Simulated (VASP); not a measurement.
# Driving VASP from ASE on CoPtO2, part 3 of 5

Do ASE scripts that read CoPtO2 from different structure formats give one answer, and do several routes find one equilibrium volume? All runs use PBE. Left out of this account: 1 further run (fields: a reference on another mesh). The start is a computed cell from the Materials Project.

VASP 6.6.1, plane waves and PAW; the level of theory is named at each step.

Still holding for the runs below: Oxides and halides of Co are often magnetic insulators, and a metal at this level, without U or exact exchange, may be an artefact.

So far. Step 2 (Total energy, forces and stress (PBE, through ASE)): The pressure is 6.36 GPa and the largest force 0.051 eV/Å, so the cell is not at a minimum at these settings. Step 3 (A single point (PBE, through ASE)): The energy lies -7.23 meV an atom from the first script, since this cell and mesh sample the zone at other points.

### Step 4. Relaxing cell and atoms (PBE, through ASE)

This step: PBE, spin-polarised from a ferromagnetic start (one magnetic atom a cell); plane waves and PAW (Co, Pt, O) (VASP 6.6.1).

System of this step: CoPtO2. It takes space group R-3m (No. 166, trigonal). Conventional cell: a = 2.825 Å, b = 2.825 Å, c = 17.818 Å, α = 90.00°, β = 90.00°, γ = 120.00°. Nearest to Co lie 6 O at 1.90 Å. Nearest to Pt lie 2 O at 2.00 Å. Nearest to O lie 3 Co at 1.90 Å and 1 Pt at 2.00 Å. Farther neighbours and most contacts between anions are not listed.

Properties are meant for the cell that this level of theory prefers, so cell and atoms are relaxed first (ISIF = 3) until forces and stress are small; EDIFFG sets the threshold.

The input, run.py:

```python
import numpy as np
from ase.calculators.vasp import Vasp
from ase.io import read

atoms = read('CoPtO2.cif')

calc = Vasp(
    xc='pbe',
    pp='PBE',
    prec='Accurate',
    encut=520,
    ediff=1e-06,
    nelm=100,
    ismear=-1,
    sigma=0.05,
    lreal=False,
    algo='Normal',
    nbands=25,
    ispin=2,
    lasph=True,
    lmaxmix=4,
    lorbit=11,
    lwave=False,
    lcharg=False,
    kpar=4,
    ibrion=2,
    nsw=60,
    isif=3,
    ediffg=-0.01,
    pp_version='64',
    setups={'Co': '', 'Pt': '', 'O': ''},
    kpts=(12, 12, 12),
    gamma=True,
    txt='vasp.out',
    magmom=[2.0, 0.0, 0.0, 0.0],
)
atoms.calc = calc

print("energy (eV):", round(atoms.get_potential_energy(), 6))
print("Fermi level (eV):", round(calc.get_fermi_level(), 4))
print("forces (eV/A):")
print(np.round(atoms.get_forces(), 4))
print("stress (GPa, Voigt, tension positive):", np.round(atoms.get_stress() * 160.21766, 3))
print("magnetic moment (muB):", round(atoms.get_magnetic_moment(), 3))
print("cell (A, degrees):", np.round(atoms.cell.cellpar(), 4))
print("volume (A^3):", round(atoms.get_volume(), 4))
print("positions:")
print(np.round(atoms.get_scaled_positions(), 5))
```

The input, CoPtO2.cif:

```cif
data_CoPtO2
_cell_length_a 2.82453983
_cell_length_b 2.82453983
_cell_length_c 6.15919514
_cell_angle_alpha 103.25554290
_cell_angle_beta 103.25554290
_cell_angle_gamma 60.00000000
_space_group_name_H-M_alt 'P1'
_space_group_name_Hall 'P 1'
_space_group_IT_number 1
loop_
_space_group_symop_operation_xyz
'x,y,z'
loop_
_atom_site_label
_atom_site_type_symbol
_atom_site_symmetry_multiplicity
_atom_site_Wyckoff_symbol
_atom_site_fract_x
_atom_site_fract_y
_atom_site_fract_z
_atom_site_occupancy
Co1 Co 1 a 0.5000000000 0.5000000000 0.5000000000 1
Pt1 Pt 1 a 0.0000000000 0.0000000000 0.0000000000 1
O1 O 1 a 0.8877559700 0.8877559700 0.6632679100 1
O2 O 1 a 0.1122440300 0.1122440300 0.3367320900 1
```

Potentials, in the order of the species: Co, Pt and O (PBE family, release 64).

The run is started by

```console
> export ASE_VASP_COMMAND="mpirun -np 4 vasp_std"
> python run.py
```

The program printed:

```text
energy (eV): -26.431648
Fermi level (eV): 8.3826
forces (eV/A):
[[ 0.      0.     -0.    ]
 [ 0.     -0.     -0.    ]
 [-0.     -0.      0.0082]
 [ 0.      0.     -0.0082]]
stress (GPa, Voigt, tension positive): [ 0.008  0.008  0.054 -0.    -0.    -0.   ]
magnetic moment (muB): -0.0
cell (A, degrees): [  2.8516   2.8516   6.2029 103.2886 103.2886  60.    ]
volume (A^3): 42.1144
positions:
[[0.5     0.5     0.5    ]
 [0.      0.      0.     ]
 [0.88769 0.88769 0.66307]
 [0.11231 0.11231 0.33693]]
```

Wall time 8.2 min (4 MPI ranks of Intel Xeon Platinum 8259CL at 2.50GHz (Skylake/Cascade Lake), shared host); peak memory 1.8 GiB; 33 min of CPU time.

ASE turned this into the INCAR:

```
ENCUT = 520.000000
SIGMA = 0.050000
EDIFF = 1.00e-06
EDIFFG = -1.00e-02
ALGO = Normal
GGA = PE
PREC = Accurate
IBRION = 2
ISIF = 3
ISMEAR = -1
ISPIN = 2
KPAR = 4
LMAXMIX = 4
LORBIT = 11
NBANDS = 25
NELM = 100
NSW = 60
MAGMOM = 1*2.0000 3*0.0000
LASPH = .TRUE.
LCHARG = .FALSE.
LWAVE = .FALSE.
LREAL = .FALSE.
```

The KPOINTS that ASE wrote:

```
KPOINTS created by Atomic Simulation Environment
0
Gamma
12 12 12
0 0 0
```

VASP's own log, vasp.out:

```text
[... set-up lines as in an earlier step ...]
 entering main loop
       N       E                     dE             d eps       ncg     rms          rms(c)
DAV:   1     0.239370156787E+03    0.23937E+03   -0.15006E+04 19180   0.137E+03
DAV:   2    -0.123487166771E+02   -0.25172E+03   -0.22567E+03 20022   0.333E+02
DAV:   3    -0.307036881516E+02   -0.18355E+02   -0.17685E+02 22741   0.999E+01
DAV:   4    -0.309853310749E+02   -0.28164E+00   -0.28116E+00 22000   0.124E+01
DAV:   5    -0.309909937714E+02   -0.56627E-02   -0.56621E-02 23804   0.180E+00    0.301E+01
DAV:   6    -0.391329327821E+02   -0.81419E+01   -0.78116E+01 22316   0.110E+02    0.529E+01
DAV:   7    -0.272246552608E+02    0.11908E+02   -0.24216E+01 25288   0.953E+01    0.149E+01
DAV:   8    -0.264797379906E+02    0.74492E+00   -0.44225E+00 27818   0.362E+01    0.839E+00
DAV:   9    -0.264227924922E+02    0.56945E-01   -0.83854E-01 24574   0.996E+00    0.279E+00
DAV:  10    -0.264195670771E+02    0.32254E-02   -0.77498E-02 25990   0.300E+00    0.107E+00
DAV:  11    -0.264167621255E+02    0.28050E-02   -0.13325E-02 25692   0.131E+00    0.412E-01
DAV:  12    -0.264170298028E+02   -0.26768E-03   -0.14401E-03 26362   0.385E-01    0.232E-01
DAV:  13    -0.264168650333E+02    0.16477E-03   -0.21803E-04 27440   0.192E-01    0.151E-01
DAV:  14    -0.264168166236E+02    0.48410E-04   -0.63766E-05 26835   0.973E-02    0.785E-02
DAV:  15    -0.264168081006E+02    0.85230E-05   -0.17820E-05 26838   0.468E-02    0.405E-02
DAV:  16    -0.264168083235E+02   -0.22293E-06   -0.37169E-06 19651   0.189E-02
   1 F= -.26416808E+02 E0= -.26411464E+02  d E =-.264168E+02  mag=    -0.0001
 curvature:   0.00 expect dE= 0.000E+00 dE for cont linesearch  0.000E+00
 trial: gam= 0.00000 g(F)=  0.247E-03 g(S)=  0.967E-01 ort = 0.000E+00 (trialstep = 0.100E+01)
 search vector abs. value=  0.969E-01
 bond charge predicted
       N       E                     dE             d eps       ncg     rms          rms(c)
DAV:   1    -0.271772058842E+02   -0.76040E+00   -0.14700E+01 21269   0.388E+01    0.670E+00
DAV:   2    -0.268526675820E+02    0.32454E+00   -0.25503E+00 24167   0.306E+01    0.680E+00
DAV:   3    -0.266262139812E+02    0.22645E+00   -0.39875E+00 25587   0.246E+01    0.566E+00
DAV:   4    -0.264198319095E+02    0.20638E+00   -0.38357E-01 26676   0.101E+01    0.222E+00
DAV:   5    -0.264073063897E+02    0.12526E-01   -0.22848E-02 26174   0.203E+00    0.158E+00
DAV:   6    -0.264020033224E+02    0.53031E-02   -0.12903E-02 21970   0.962E-01    0.413E-01
DAV:   7    -0.264005599602E+02    0.14434E-02   -0.27995E-03 26632   0.780E-01    0.952E-02
DAV:   8    -0.264005646671E+02   -0.47069E-05   -0.27608E-04 26415   0.162E-01    0.419E-02
DAV:   9    -0.264005582376E+02    0.64294E-05   -0.14323E-05 23192   0.467E-02    0.147E-02
DAV:  10    -0.264005579366E+02    0.30104E-06   -0.24452E-06 20709   0.133E-02
   2 F= -.26400558E+02 E0= -.26394259E+02  d E =0.162504E-01  mag=     0.0000
[... from here on, the cycles between the ionic steps are left out ...]
   3 F= -.26436949E+02 E0= -.26431180E+02  d E =-.201411E-01  mag=    -0.0000
   4 F= -.26436949E+02 E0= -.26431190E+02  d E =-.201410E-01  mag=    -0.0000
   5 F= -.26437365E+02 E0= -.26431586E+02  d E =-.415562E-03  mag=    -0.0000
   6 F= -.26437368E+02 E0= -.26431580E+02  d E =-.418789E-03  mag=    -0.0000
   7 F= -.26437198E+02 E0= -.26431362E+02  d E =0.170226E-03  mag=    -0.0000
   8 F= -.26437393E+02 E0= -.26431596E+02  d E =-.248300E-04  mag=     0.0000
   9 F= -.26437394E+02 E0= -.26431611E+02  d E =-.257918E-04  mag=     0.0000
  10 F= -.26437386E+02 E0= -.26431603E+02  d E =-.174707E-04  mag=     0.0000
  11 F= -.26437390E+02 E0= -.26431601E+02  d E =-.218572E-04  mag=     0.0000
  12 F= -.26437393E+02 E0= -.26431600E+02  d E =-.244479E-04  mag=     0.0000
  13 F= -.26437393E+02 E0= -.26431604E+02  d E =-.249622E-04  mag=    -0.0000
 curvature:  -0.20 expect dE=-0.334E-04 dE for cont linesearch -0.129E-06
 trial: gam= 0.34079 g(F)=  0.113E-03 g(S)=  0.575E-04 ort =-0.214E-04 (trialstep = 0.742E+00)
 search vector abs. value=  0.236E-03
 bond charge predicted
       N       E                     dE             d eps       ncg     rms          rms(c)
DAV:   1    -0.264373922140E+02    0.12584E-05   -0.30823E-02 18924   0.112E+00    0.770E-02
DAV:   2    -0.264374518602E+02   -0.59646E-04   -0.64055E-04 22999   0.220E-01    0.574E-02
DAV:   3    -0.264374531231E+02   -0.12629E-05   -0.73887E-05 24161   0.199E-01    0.411E-02
DAV:   4    -0.264374393833E+02    0.13740E-04   -0.25987E-05 25291   0.121E-01    0.170E-02
DAV:   5    -0.264374392751E+02    0.10825E-06   -0.17747E-06 14668   0.184E-02
  14 F= -.26437439E+02 E0= -.26431648E+02  d E =-.462212E-04  mag=     0.0000
 trial-energy change:   -0.000046  1 .order   -0.000048   -0.000121    0.000026
 step:   0.6128(harm=  0.6128)  dis= 0.00143  next Energy=   -26.437443 (dE=-0.499E-04)
 reached required accuracy - stopping structural energy minimisation
```

Parts of OUTCAR (step 4):

```text
  LATTYP: Found a trigonal (rhomboedric) cell.
 ALAT       =     6.1591951390
 COS(alpha) =     0.8948480132

The static configuration has the point symmetry D_3d.

 Found    189 irreducible k-points:

   NELECT =      31.0000    total number of electrons

 E-fermi :   8.3826

 spin component 1
 k-point     1 :       0.0000    0.0000    0.0000
  band No.  band energies     occupation
    ...
     12       6.4559      1.00000
     13       6.4559      1.00000
     14       6.7514      1.00000
     15       6.7514      1.00000
     16       6.8679      1.00000
     17      10.1415      0.00000
     18      10.1415      0.00000
     19      10.9696      0.00000
     20      13.8627      0.00000
     21      17.1481      0.00000
    ...

 k-point     2 :       0.0833    0.0000    0.0000
  band No.  band energies     occupation
    ...
     12       6.3620      1.00000
     13       6.4823      1.00000
     14       6.7424      1.00000
     15       6.8978      1.00000
     16       6.9090      1.00000
     17       9.9835      0.00000
     18      10.0789      0.00000
     19      11.0846      0.00000
     20      14.2687      0.00000
     21      17.3410      0.00000
    ...

 k-point     3 :       0.1667    0.0000    0.0000
  band No.  band energies     occupation
    ...
     12       5.9817      1.00000
     13       6.4767      1.00000
     14       6.7716      1.00000
     15       7.0593      1.00000
     16       7.2163      1.00000
     17       9.6420      0.00000
     18       9.9212      0.00000
     19      11.3286      0.00000
     20      15.2629      0.00000
     21      17.8814      0.00000
    ...

 k-point     4 :       0.2500    0.0000    0.0000
  band No.  band energies     occupation
    ...
     12       6.4666      1.00000
     13       6.5879      1.00000
     14       6.7889      1.00000
     15       7.2283      1.00000
     16       7.4551      1.00000
     17       9.3483      0.00000
     18       9.7487      0.00000
     19      11.5126      0.00000
     20      16.4648      0.00000
     21      18.5698      0.00000
    ...

  Total       -0.0021847     -0.0021847     -0.0140767      0.0000000      0.0000000      0.0000000
  in kB       -0.0831120     -0.0831120     -0.5355269      0.0000000      0.0000000      0.0000000
  external PRESSURE =      -0.2339169 kB  Pullay stress =       0.0000000 kB

  energy-cutoff  :      520.00
  volume of cell :       42.11
      direct lattice vectors                 reciprocal lattice vectors
     2.851566183  0.000000000 -0.000000000     0.350684479 -0.202467778  0.055737206
     1.425783092  2.469528755 -0.000000000     0.000000000  0.404935556  0.055737206
    -1.425783094 -0.823176253  5.980445709     0.000000000  0.000000000  0.167211617

 POSITION                                       TOTAL-FORCE (eV/Angst)
 -----------------------------------------------------------------------------------
      1.42578      0.82318      2.99022         0.000000      0.000000     -0.000000
      0.00000      0.00000      0.00000         0.000000     -0.000000     -0.000000
      2.85157      1.64635      3.96545        -0.000000     -0.000000      0.008223
     -0.00000     -0.00000      2.01499         0.000000      0.000000     -0.008223
 -----------------------------------------------------------------------------------
    total drift:                               -0.000000     -0.000000      0.000000

  FREE ENERGIE OF THE ION-ELECTRON SYSTEM (eV)
  ---------------------------------------------------
  free  energy   TOTEN  =       -26.4374392751 eV

  energy  without entropy=      -26.4258558030  energy(sigma->0) =      -26.43164754

 reached required accuracy - stopping structural energy minimisation

 total charge
# of ion       s       p       d       tot
------------------------------------------
    1        0.418   0.635   7.334   8.387
    2        0.634   0.541   7.994   9.168
    3        1.558   3.441   0.000   5.000
    4        1.558   3.441   0.000   5.000
--------------------------------------------------
tot          4.169   8.058  15.328  27.555

 magnetization (x)
# of ion       s       p       d       tot
------------------------------------------
    1        0.000   0.000  -0.000  -0.000
    2        0.000  -0.000   0.000   0.000
    3        0.000   0.000   0.000   0.000
    4        0.000   0.000   0.000   0.000
--------------------------------------------------
tot          0.000   0.000  -0.000   0.000

[... 5 parts as in an earlier step ...]

[... 5 further parts left out ...]
```

CONTCAR:

```
Co Pt O
   1.00000000000000
     2.8515661833543353    0.0000000000000000   -0.0000000000071877
     1.4257830916771679    2.4695287553574885   -0.0000000000071877
    -1.4257830939045533   -0.8231762530718111    5.9804457087830789
  Co              Pt              O
     1     1     2
Direct
     0.5000000000000000    0.5000000000000000    0.5000000000000000
     0.0000000000000000    0.0000000000000000    0.0000000000000000
     0.8876899111268328    0.8876899111268328    0.6630697333805048
     0.1123100888731671    0.1123100888731671    0.3369302666194952
```

The run keeps the 12 symmetry operations of its start, so it cannot find a distortion of lower symmetry.

The steps of the relaxation:

| step | energy less that of the first step (eV) | largest force (eV/Å) | pressure (GPa) | volume (Å³) |
| --- | --- | --- | --- | --- |
| 1 | 0.0000 | 0.0506 | 6.36 | 41.04 |
| 2 | 0.0162 | 0.0757 | -7.59 | 43.50 |
| 3 | -0.0201 | 0.0026 | -0.02 | 42.06 |
| 4 | -0.0201 | 0.0015 | 0.13 | 42.04 |
| 5 | -0.0206 | 0.0431 | 0.10 | 42.09 |
| 6 | -0.0206 | 0.0412 | 0.35 | 42.08 |
| 7 | -0.0204 | 0.0133 | -0.64 | 42.23 |
| 8 | -0.0206 | 0.0332 | -0.18 | 42.13 |
| 9 | -0.0206 | 0.0356 | -0.35 | 42.12 |
| 10 | -0.0206 | 0.0376 | 0.00 | 42.10 |
| 11 | -0.0206 | 0.0359 | -0.05 | 42.11 |
| 12 | -0.0206 | 0.0344 | -0.09 | 42.12 |
| 13 | -0.0206 | 0.0342 | -0.15 | 42.12 |
| 14 | -0.0206 | 0.0082 | -0.02 | 42.11 |

```
conventional cell, symmetrised  before   after  change
                         a (Å)   2.825   2.852  +1.0 %
                         b (Å)   2.825   2.852  +1.0 %
                         c (Å)  17.818  17.941  +0.7 %
              volume (Å³/atom)   10.26   10.53  +2.6 %
```

The relaxed structure:

```xyz
4
Lattice="2.8516 0.0000 0.0000 1.4258 2.4695 0.0000 -1.4258 -0.8232 5.9804" Properties=species:S:1:pos:R:3 pbc="T T T"
Co    1.4258    0.8232    2.9902
Pt    0.0000    0.0000    0.0000
O     2.8516    1.6464    3.9655
O     0.0000    0.0000    2.0150
```

Numbers from this step:

| Property | Result |
| --- | --- |
| electrons | 31 |
| bands | 25 |
| irreducible k points | 189 |
| free energy (TOTEN) | -26.44 eV |
| energy at zero smearing | -26.43 eV |
| Fermi energy | 8.383 eV |
| pressure | -0.02339 GPa |
| SCF cycles over all ionic steps | 90 |

The spin moment in the PAW sphere vanishes on all atoms.

It ends with a largest force of 0.008 eV/Å and a pressure of -0.02 GPa.

(Continued in part 4 of 5.)

[Lines on the potential files, build, host, timing and source positions are cut from VASP's logs without a mark.]

[Logs are printed without paths, hosts, clocks, repeated set-up lines and the standing remarks that a program may print on its own settings, such as how far it seeks lower states.]

[Hosts, paths, dates, database ids (printed as entryN), source tags and the programs' standing remarks are cut or masked in the printed files.]

[A measured line is paired with the nearest computed mode of its activity, which favours agreement.]

[In band tables of VASP the shares of atoms and orbitals are scaled to a sum of 1 inside the atoms' spheres.]
